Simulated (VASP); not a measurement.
# Th (Im-3m) in VASP: notebook

Runs on Th. Level: PBE. Tasks: electric field gradients.

All numbers are computed with VASP 6.6.1; they aren't measurements. Logs are shortened: lines on timing, memory, paths and dates and some standing lists are left out, and cuts for length are marked.

## 1. The cell of the first run

Symmetry: Im-3m, No. 229, cubic system. Conventional cell: a = 4.040 Å, b = 4.040 Å, c = 4.040 Å, α = 90.00°, β = 90.00°, γ = 90.00°. Within 4.6 Å of Th (site symmetry m-3m) lie 14 Th at 3.50 to 4.04 Å.

This isn't the form of Th at room conditions, which is fcc.

## 2. Electric field gradients, PBE (32.98 Å³/atom)

File INCAR:

```
  PREC = Accurate
  ENCUT = 400
  EDIFF = 1E-8
  ISMEAR = -1
  SIGMA = 0.03
  LREAL = F
  LASPH = T
  NELM = 200
  ALGO = Normal
  ISIF = 2
  LWAVE = F
  LCHARG = F
  GGA = PE
  LEFG = T
  NBANDS = 12
  GGA_COMPAT = F
  LMAXMIX = 6
```

File KPOINTS:

```
Automatic mesh
0
Gamma
  14 14 14
```

File POSCAR:

```
Th
1.0
   -2.0201627615      2.0201627615      2.0201627615
    2.0201627615     -2.0201627615      2.0201627615
    2.0201627615      2.0201627615     -2.0201627615
Th
1
Direct
    0.0000000000      0.0000000000      0.0000000000
```

Potentials or basis: VASP PAW PBE potentials, release 64 (Th).

Command:

```bash
$ cat potpaw_PBE.64/Th/POTCAR > POTCAR
$ mpirun -np 1 vasp_std > vasp.out
```

OUTCAR:

```text
PREC = Accurate
   ENCUT = 400
   EDIFF = 1E-8
   ISMEAR = -1
   LREAL = F
   LASPH = T
   NELM = 200
   ISIF = 2
   GGA = PE

 ion  position               nearest neighbor table
   1  0.000  0.000  0.000-

  LATTYP: Found a body centered cubic cell.
 ALAT       =     4.0403255230

  Lattice vectors:

 A1 = (  -2.0201627615,   2.0201627615,   2.0201627615)
 A2 = (   2.0201627615,  -2.0201627615,   2.0201627615)
 A3 = (   2.0201627615,   2.0201627615,  -2.0201627615)

Analysis of symmetry for initial positions (statically):
=====================================================================
 Subroutine PRICEL returns:
 Original cell was already a primitive cell.

 Routine SETGRP: Setting up the symmetry group for a
 body centered cubic supercell.

 Subroutine GETGRP returns: Found 48 space group operations
 (whereof 48 operations were pure point group operations)
 out of a pool of 48 trial point group operations.

The static configuration has the point symmetry O_h .

Analysis of symmetry for dynamics (positions and initial velocities):
=====================================================================
 Subroutine PRICEL returns:
 Original cell was already a primitive cell.

 Routine SETGRP: Setting up the symmetry group for a
 body centered cubic supercell.

 Subroutine GETGRP returns: Found 48 space group operations
 (whereof 48 operations were pure point group operations)
 out of a pool of 48 trial point group operations.

The dynamic configuration has the point symmetry O_h .

 Subroutine INISYM returns: Found 48 space group operations
 (whereof 48 operations are pure point group operations),
 and found     1 'primitive' translations

----------------------------------------------------------------------------------------

                                     Primitive cell

  volume of cell :      32.9776

  direct lattice vectors                    reciprocal lattice vectors
    -2.020162761  2.020162761  2.020162761     0.000000000  0.247504810  0.247504810
     2.020162761 -2.020162761  2.020162761     0.247504810  0.000000000  0.247504810
     2.020162761  2.020162761 -2.020162761     0.247504810  0.247504810  0.000000000

  length of vectors
     3.499024542  3.499024542  3.499024542     0.350024659  0.350024659  0.350024659

  position of ions in fractional coordinates (direct lattice)
     0.000000000  0.000000000  0.000000000

  ion indices of the primitive-cell ions
   primitive index   ion index
                 1           1

----------------------------------------------------------------------------------------

 KPOINTS: Automatic mesh

Automatic generation of k-mesh.
 Grid dimensions read from file:
 generate k-points for:   14   14   14

 Generating k-lattice:

  Cartesian coordinates                     Fractional coordinates (reciprocal lattice)
     0.000000000  0.017678915  0.017678915     0.071428571  0.000000000  0.000000000
     0.017678915  0.000000000  0.017678915     0.000000000  0.071428571  0.000000000
     0.017678915  0.017678915  0.000000000     0.000000000  0.000000000  0.071428571

  Length of vectors
     0.025001761  0.025001761  0.025001761

  Shift w.r.t. Gamma in fractional coordinates (k-lattice)
     0.000000000  0.000000000  0.000000000

 Subroutine IBZKPT returns following result:
 ===========================================

 Found    104 irreducible k-points:

 Following reciprocal coordinates:
            Coordinates               Weight
  0.000000  0.000000  0.000000      1.000000
  0.071429  0.000000  0.000000     12.000000
  0.142857  0.000000  0.000000     12.000000
  0.214286  0.000000  0.000000     12.000000
  0.285714  0.000000  0.000000     12.000000
  0.357143  0.000000  0.000000     12.000000
[... 16 lines left out ...]
  0.285714  0.285714  0.000000     24.000000
  0.357143  0.285714  0.000000     24.000000
 [... further k-points ...]
   k-points           NKPTS =    104   k-points in BZ     NKDIM =    104   number of bands    NBANDS=     12
   number of dos      NEDOS =    301   number of ions     NIONS =      1
   total plane-waves  NPLWV =  13824
   dimension x,y,z NGX =    24 NGY =   24 NGZ =   24
   dimension x,y,z NGXF=    48 NGYF=   48 NGZF=   48
   ions per type =               1
   NGX,Y,Z   is equivalent  to a cutoff of  11.40, 11.40, 11.40 a.u.
   NGXF,Y,Z  is equivalent  to a cutoff of  22.81, 22.81, 22.81 a.u.
 SYSTEM =  unknown system
   PREC   = accura    normal or accurate (medium, high low for compatibility)
   ISTART =      0    job   : 0-new  1-cont  2-samecut
   ICHARG =      2    charge: 1-file 2-atom 10-const
   ISPIN  =      1    spin polarized calculation?
   LNONCOLLINEAR =      F non collinear calculations
   LSORBIT =      F    spin-orbit coupling
   LASPH  =      T    aspherical Exc in radial PAW
   ENCUT  =  400.0 eV  29.40 Ry    5.42 a.u.   5.71  5.71  5.71*2*pi/ulx,y,z
   NELM   =    200;   NELMIN=  2; NELMDL= -5     # of ELM steps
   EDIFF  = 0.1E-07   stopping-criterion for ELM
   LREAL  =      F    real-space projection
   EDIFFG = 0.1E-06   stopping-criterion for IOM
   NSW    =      0    number of steps for IOM
   IBRION =     -1    ionic relax: 0-MD 1-quasi-New 2-CG
   NFREE  =      0    steps in history (QN), initial steepest desc. (CG)
   ISIF   =      2    stress and relaxation
   ISYM   =      2    0-nonsym 1-usesym 2-fastsym
   POTIM  = 0.5000    time-step for ionic-motion
   TEBEG  =    0.0;   TEEND  =   0.0 temperature during run
   PSTRESS=    0.0 pullay stress
   NELECT =      12.0000    total number of electrons
   NUPDOWN=      -1.0000    fix difference up-down
   EMIN   =  10.00;   EMAX   =-10.00  energy-range for DOS
   EFERMI =   0.00;   METHOD = LEGACY
   ISMEAR =    -1;   SIGMA  =   0.03  broadening in eV -4-tet -1-fermi 0-gaus
   EFERMI_NEDOS =   21; number of points for ismear=-14 and -15
   IALGO  =     38    algorithm
   IMIX   =      4    mixing-type and parameters
     AMIX     =   0.40;   BMIX     =  1.00
     AMIX_MAG =   1.60;   BMIX_MAG =  1.00
  volume/ion in A,a.u.               =      32.98       222.54
  Fermi-wavevector in a.u.,A,eV,Ry     =   1.168770  2.208654 18.585861  1.366022
  Thomas-Fermi vector in A             =   2.305252
   LORBIT       =      0    0 simple, 1 ext, 2 COOP (PROOUT), +10 PAW based schemes
   GGA     = PE    functional components
   LHFCALC =     F    Hartree Fock is set to
   AEXX    =    0.0000 exact exchange contribution
   IVDW    =     0    specifies the selected vdW correction
   LEPSILON=     F    determine dielectric tensor
   LRPA    =     F    only Hartree local field effects (RPA)
 non-spin polarized calculation
  energy-cutoff  :      400.00
  volume of cell :       32.98
 maximum number of plane-waves:       616
   NGX = 11   NGY = 11   NGZ = 11

 number of electron      11.9999997 magnetization

 Free energy of the ion-electron system (eV)
  ---------------------------------------------------
  ext. energy  EPLUGINS =         0.00000000
  ---------------------------------------------------
  free energy    TOTEN  =        -7.30128462 eV

  energy without entropy =       -7.29431193  energy(sigma->0) =       -7.29779827

 E-fermi :   7.4311     XC(G=0): -10.7827

 val. band max:        7.3957124242   @ k =   0.2143   0.0000   0.0000
 cond. band min:       7.4327553721   @ k =   0.2857   0.2143   0.1429
 fundamental gap:      0.0370429480
 Fermi energy:         7.4311192049

 k-point     1 :       0.0000    0.0000    0.0000
  band No.  band energies     occupation
      1     -32.1573      2.00000
      2      -8.9624      2.00000
      3      -8.9624      2.00000
      4      -8.9624      2.00000
      5       2.7897      2.00000
      6       8.5742      0.00000
      7       8.5742      0.00000
      8       8.5742      0.00000
      9       8.7417      0.00000
     10       8.7417      0.00000
     11       8.7417      0.00000
     12      10.5790      0.00000

 k-point     2 :       0.0714    0.0000    0.0000
  band No.  band energies     occupation
      1     -32.1466      2.00000
      2      -9.0970      2.00000
      3      -8.9998      2.00000
      4      -8.9642      2.00000
      5       3.0229      2.00000
      6       8.1691      0.00000
      7       8.2123      0.00000
      8       8.5627      0.00000
      9       8.8162      0.00000
     10       9.0708      0.00000
     11       9.0803      0.00000
     12      10.5068      0.00000

 k-point     3 :       0.1429    0.0000    0.0000
  band No.  band energies     occupation
      1     -32.1166      2.00000
      2      -9.4534      2.00000
      3      -9.1029      2.00000
      4      -8.9695      2.00000
      5       3.6341      2.00000
      6       7.7111      0.00018
      7       7.7865      0.00001
      8       8.5393      0.00000
      9       8.9948      0.00000
     10       9.3550      0.00000
     11       9.4407      0.00000
     12      10.3891      0.00000
[... 286 lines left out ...]
 k-point    23 :       0.2857    0.2857    0.0000
  band No.  band energies     occupation
      1     -31.9172      2.00000
      2     -10.7521      2.00000
      3     -10.1945      2.00000
      4      -9.2468      2.00000
      5       5.8151      2.00000
      6       7.2514      1.99502
      7       8.1436      0.00000
      8       9.1716      0.00000
      9       9.2007      0.00000
     10       9.8575      0.00000
     11      10.1956      0.00000
     12      10.3972      0.00000

 k-point    24 :       0.3571    0.2857    0.0000
  band No.  band energies     occupation
      1     -31.9102      2.00000
      2     -10.6759      2.00000
      3     -10.3538      2.00000
      4      -9.2581      2.00000
      5       5.8464      2.00000
      6       7.4622      0.52443
      7       8.0610      0.00000
      8       9.1177      0.00000
      9       9.4243      0.00000
     10       9.7241      0.00000
     11      10.2961      0.00000
     12      10.3137      0.00000

 [... further k-points ...]

------------------------ aborting loop because EDIFF is reached ----------------------------------------

  FORCE on cell =-STRESS in cart. coord.  units (eV):
  Direction    XX          YY          ZZ          XY          YZ          ZX
  --------------------------------------------------------------------------------------
  -------------------------------------------------------------------------------------
  Total       -0.1429622     -0.1429622     -0.1429622      0.0000000      0.0000000     -0.0000000
  in kB       -6.9456488     -6.9456488     -6.9456488      0.0000000      0.0000000     -0.0000000
  external PRESSURE =      -6.9456488 kB  Pullay stress =       0.0000000 kB

 VOLUME and BASIS-vectors are now :
 -----------------------------------------------------------------------------
  energy-cutoff  :      400.00
  volume of cell :       32.98
      direct lattice vectors                 reciprocal lattice vectors
    -2.020162761  2.020162761  2.020162761     0.000000000  0.247504810  0.247504810
     2.020162761 -2.020162761  2.020162761     0.247504810  0.000000000  0.247504810
     2.020162761  2.020162761 -2.020162761     0.247504810  0.247504810  0.000000000

 POSITION                                       TOTAL-FORCE (eV/Angst)
 -----------------------------------------------------------------------------------
      0.00000      0.00000      0.00000        -0.000000     -0.000000      0.000000
 -----------------------------------------------------------------------------------
    total drift:                                0.000000      0.000000     -0.000000

  FREE ENERGIE OF THE ION-ELECTRON SYSTEM (eV)
  ---------------------------------------------------
  free  energy   TOTEN  =        -7.3012846170 eV

  energy  without entropy=       -7.2943119323  energy(sigma->0) =       -7.29779827

 Electric field gradients (V/A^2)
---------------------------------------------------------------------
 ion       V_xx      V_yy      V_zz      V_xy      V_xz      V_yz
---------------------------------------------------------------------
   1      -0.000     0.000     0.000     0.001     0.001     0.001
---------------------------------------------------------------------

 Electric field gradients after diagonalization (V/A^2)
 (convention: |V_zz| > |V_xx| > |V_yy|)
----------------------------------------------------------------------
 ion       V_xx      V_yy      V_zz     asymmetry (V_yy - V_xx)/ V_zz
----------------------------------------------------------------------
   1      -0.001    -0.001     0.001       0.000
----------------------------------------------------------------------

           NMR quadrupolar parameters

 Cq : quadrupolar parameter    Cq=e*Q*V_zz/h
 eta: asymmetry parameters     (V_yy - V_xx)/ V_zz
 Q  : nuclear electric quadrupole moment in mb (millibarn)
----------------------------------------------------------------------
 ion       Cq(MHz)       eta       Q (mb)
----------------------------------------------------------------------
   1       0.000       0.000       1.000
----------------------------------------------------------------------
```

It took 15 s on 1 thread of Intel Xeon Platinum 8488C (Sapphire Rapids), shared host; peak memory 0.16 GiB.

What came out:

| Quantity | Value |
| --- | --- |
| Free energy | -7.3013 eV |
| Pressure | -0.7 GPa |
| Band gap on the k mesh | zero (bands 6 and 7 overlap by 1.65 eV) |
| Largest electric field gradient by atom | under 0.05 V/Å² on every atom |

Levels at points of the mesh, in eV from the Fermi level:
```csv
k point,band 2,band 3,band 4,band 5,band 6,band 7,band 8,band 9,band 10,band 11
"(0.00, 0.00, 0.00)",-16.39,-16.39,-16.39,-4.64,1.14,1.14,1.14,1.31,1.31,1.31
"(0.50, 0.00, 0.00)",-18.57,-17.09,-16.43,-2.87,-0.82,1.19,1.58,2.09,2.80,2.87
"(0.50, 0.50, 0.50)",-17.88,-17.88,-17.88,-2.81,-2.81,1.54,2.02,2.02,2.02,3.36
```

Caveat: spin-orbit coupling is left out, which moves the levels of the heavy elements.

## 3. Electric field gradients, PBE (33.85 Å³/atom)

This run uses another cell than the first one, of 33.85 Å³/atom.

File INCAR:

```
PREC = Accurate
ENCUT = 400
EDIFF = 1E-8
ISMEAR = -1
SIGMA = 0.03
LREAL = False
LASPH = True
NELM = 200
ALGO = Normal
ISIF = 2
LWAVE = False
LCHARG = False
GGA = PE
LEFG = True
NBANDS = 12
GGA_COMPAT = False
LMAXMIX = 6
```

KPOINTS is that of step 2.

File POSCAR:

```
Th
1.0
   -2.0377302760      2.0377302760      2.0377302760
    2.0377302760     -2.0377302760      2.0377302760
    2.0377302760      2.0377302760     -2.0377302760
Th
1
Direct
    0.0000000000      0.0000000000      0.0000000000
```

Potentials or basis: VASP PAW PBE potentials, release 64 (Th).

Command:

```bash
$ cat potpaw_PBE.64/Th/POTCAR > POTCAR
$ mpirun -np 1 vasp_std > vasp.out
```

OUTCAR:

```text
PREC = Accurate
   ENCUT = 400
   EDIFF = 1E-8
   ISMEAR = -1
   LREAL = False
   LASPH = True
   NELM = 200
   ISIF = 2
   GGA = PE

 ion  position               nearest neighbor table
   1  0.000  0.000  0.000-

  LATTYP: Found a body centered cubic cell.
 ALAT       =     4.0754605520

  Lattice vectors:

 A1 = (  -2.0377302760,   2.0377302760,   2.0377302760)
 A2 = (   2.0377302760,  -2.0377302760,   2.0377302760)
 A3 = (   2.0377302760,   2.0377302760,  -2.0377302760)

Analysis of symmetry for initial positions (statically):
=====================================================================
 Subroutine PRICEL returns:
 Original cell was already a primitive cell.

 Routine SETGRP: Setting up the symmetry group for a
 body centered cubic supercell.

 Subroutine GETGRP returns: Found 48 space group operations
[... 539 lines left out ...]
  external PRESSURE =     -19.7210822 kB  Pullay stress =       0.0000000 kB

 VOLUME and BASIS-vectors are now :
 -----------------------------------------------------------------------------
  energy-cutoff  :      400.00
  volume of cell :       33.85
      direct lattice vectors                 reciprocal lattice vectors
    -2.037730276  2.037730276  2.037730276     0.000000000  0.245371041  0.245371041
     2.037730276 -2.037730276  2.037730276     0.245371041  0.000000000  0.245371041
     2.037730276  2.037730276 -2.037730276     0.245371041  0.245371041  0.000000000

 POSITION                                       TOTAL-FORCE (eV/Angst)
 -----------------------------------------------------------------------------------
      0.00000      0.00000      0.00000        -0.000000     -0.000000     -0.000000
 -----------------------------------------------------------------------------------
    total drift:                                0.000000      0.000000     -0.000000

  FREE ENERGIE OF THE ION-ELECTRON SYSTEM (eV)
  ---------------------------------------------------
  free  energy   TOTEN  =        -7.2940858932 eV

  energy  without entropy=       -7.2869506814  energy(sigma->0) =       -7.29051829

 Electric field gradients (V/A^2)
---------------------------------------------------------------------
 ion       V_xx      V_yy      V_zz      V_xy      V_xz      V_yz
---------------------------------------------------------------------
   1      -0.000     0.000     0.000     0.001     0.001     0.001
---------------------------------------------------------------------

 Electric field gradients after diagonalization (V/A^2)
 (convention: |V_zz| > |V_xx| > |V_yy|)
----------------------------------------------------------------------
 ion       V_xx      V_yy      V_zz     asymmetry (V_yy - V_xx)/ V_zz
----------------------------------------------------------------------
   1      -0.001    -0.001     0.002       0.000
----------------------------------------------------------------------

           NMR quadrupolar parameters

 Cq : quadrupolar parameter    Cq=e*Q*V_zz/h
 eta: asymmetry parameters     (V_yy - V_xx)/ V_zz
 Q  : nuclear electric quadrupole moment in mb (millibarn)
----------------------------------------------------------------------
 ion       Cq(MHz)       eta       Q (mb)
----------------------------------------------------------------------
   1       0.000       0.000       1.000
----------------------------------------------------------------------
```

OSZICAR:

```text
N       E                     dE             d eps       ncg     rms          rms(c)
DAV:   1     0.881995539507E+02    0.88200E+02   -0.46655E+03  2496   0.787E+02
DAV:   2    -0.181227412926E+01   -0.90012E+02   -0.87270E+02  2916   0.194E+02
DAV:   3    -0.812213420128E+01   -0.63099E+01   -0.62068E+01  3660   0.593E+01
DAV:   4    -0.832408584184E+01   -0.20195E+00   -0.20054E+00  3924   0.100E+01
DAV:   5    -0.833082610715E+01   -0.67403E-02   -0.67351E-02  3668   0.142E+00    0.202E+01
DAV:   6    -0.747807576244E+01    0.85275E+00   -0.13978E+00  3620   0.704E+00    0.135E+01
DAV:   7    -0.731667619101E+01    0.16140E+00   -0.15862E+00  3816   0.742E+00    0.392E+00
DAV:   8    -0.730859229547E+01    0.80839E-02   -0.35853E-01  3188   0.402E+00    0.755E-01
DAV:   9    -0.729416682806E+01    0.14425E-01   -0.82143E-02  3228   0.192E+00    0.155E-01
DAV:  10    -0.729408320427E+01    0.83624E-04   -0.17842E-03  3664   0.338E-01    0.425E-02
DAV:  11    -0.729408664390E+01   -0.34396E-05   -0.90183E-05  3756   0.717E-02    0.217E-02
DAV:  12    -0.729408582859E+01    0.81531E-06   -0.18409E-06  3692   0.888E-03    0.379E-03
DAV:  13    -0.729408590137E+01   -0.72780E-07   -0.13320E-07  3628   0.307E-03    0.115E-03
DAV:  14    -0.729408589317E+01    0.82023E-08   -0.32772E-08  3956   0.132E-03
   1 F= -.72940859E+01 E0= -.72905183E+01  d E =-.713521E-02
```

stdout:

```text
POSCAR found type information on POSCAR Th
 POSCAR found :  1 types and       1 ions
 scaLAPACK will be used
 LDA part: xc-table for (Slater+PW92), standard interpolation
 POSCAR, INCAR and KPOINTS ok, starting setup
 FFT: planning ... GRIDC
 FFT: planning ... GRID_SOFT
 FFT: planning ... GRID
 WAVECAR not read
 entering main loop
ion   1
```

Run time: 15 s. Hardware: 1 thread of Intel Xeon Platinum 8488C (Sapphire Rapids), shared host; peak memory 0.17 GiB.

Results:

```yaml
Free_energy: -7.2941 eV
Pressure: -2.0 GPa
Band_gap_on_the_k_mesh: zero (bands 6 and 7 overlap by 1.64 eV)
Largest_electric_field_gradient_by_atom: under 0.05 V/Å² on every atom
```

Caveat: spin-orbit coupling is left out, which moves the levels of the heavy elements.

(Part 1 of 2 ends here.)

The gap in the log of VASP goes by the Fermi energy; the results here count the filled bands.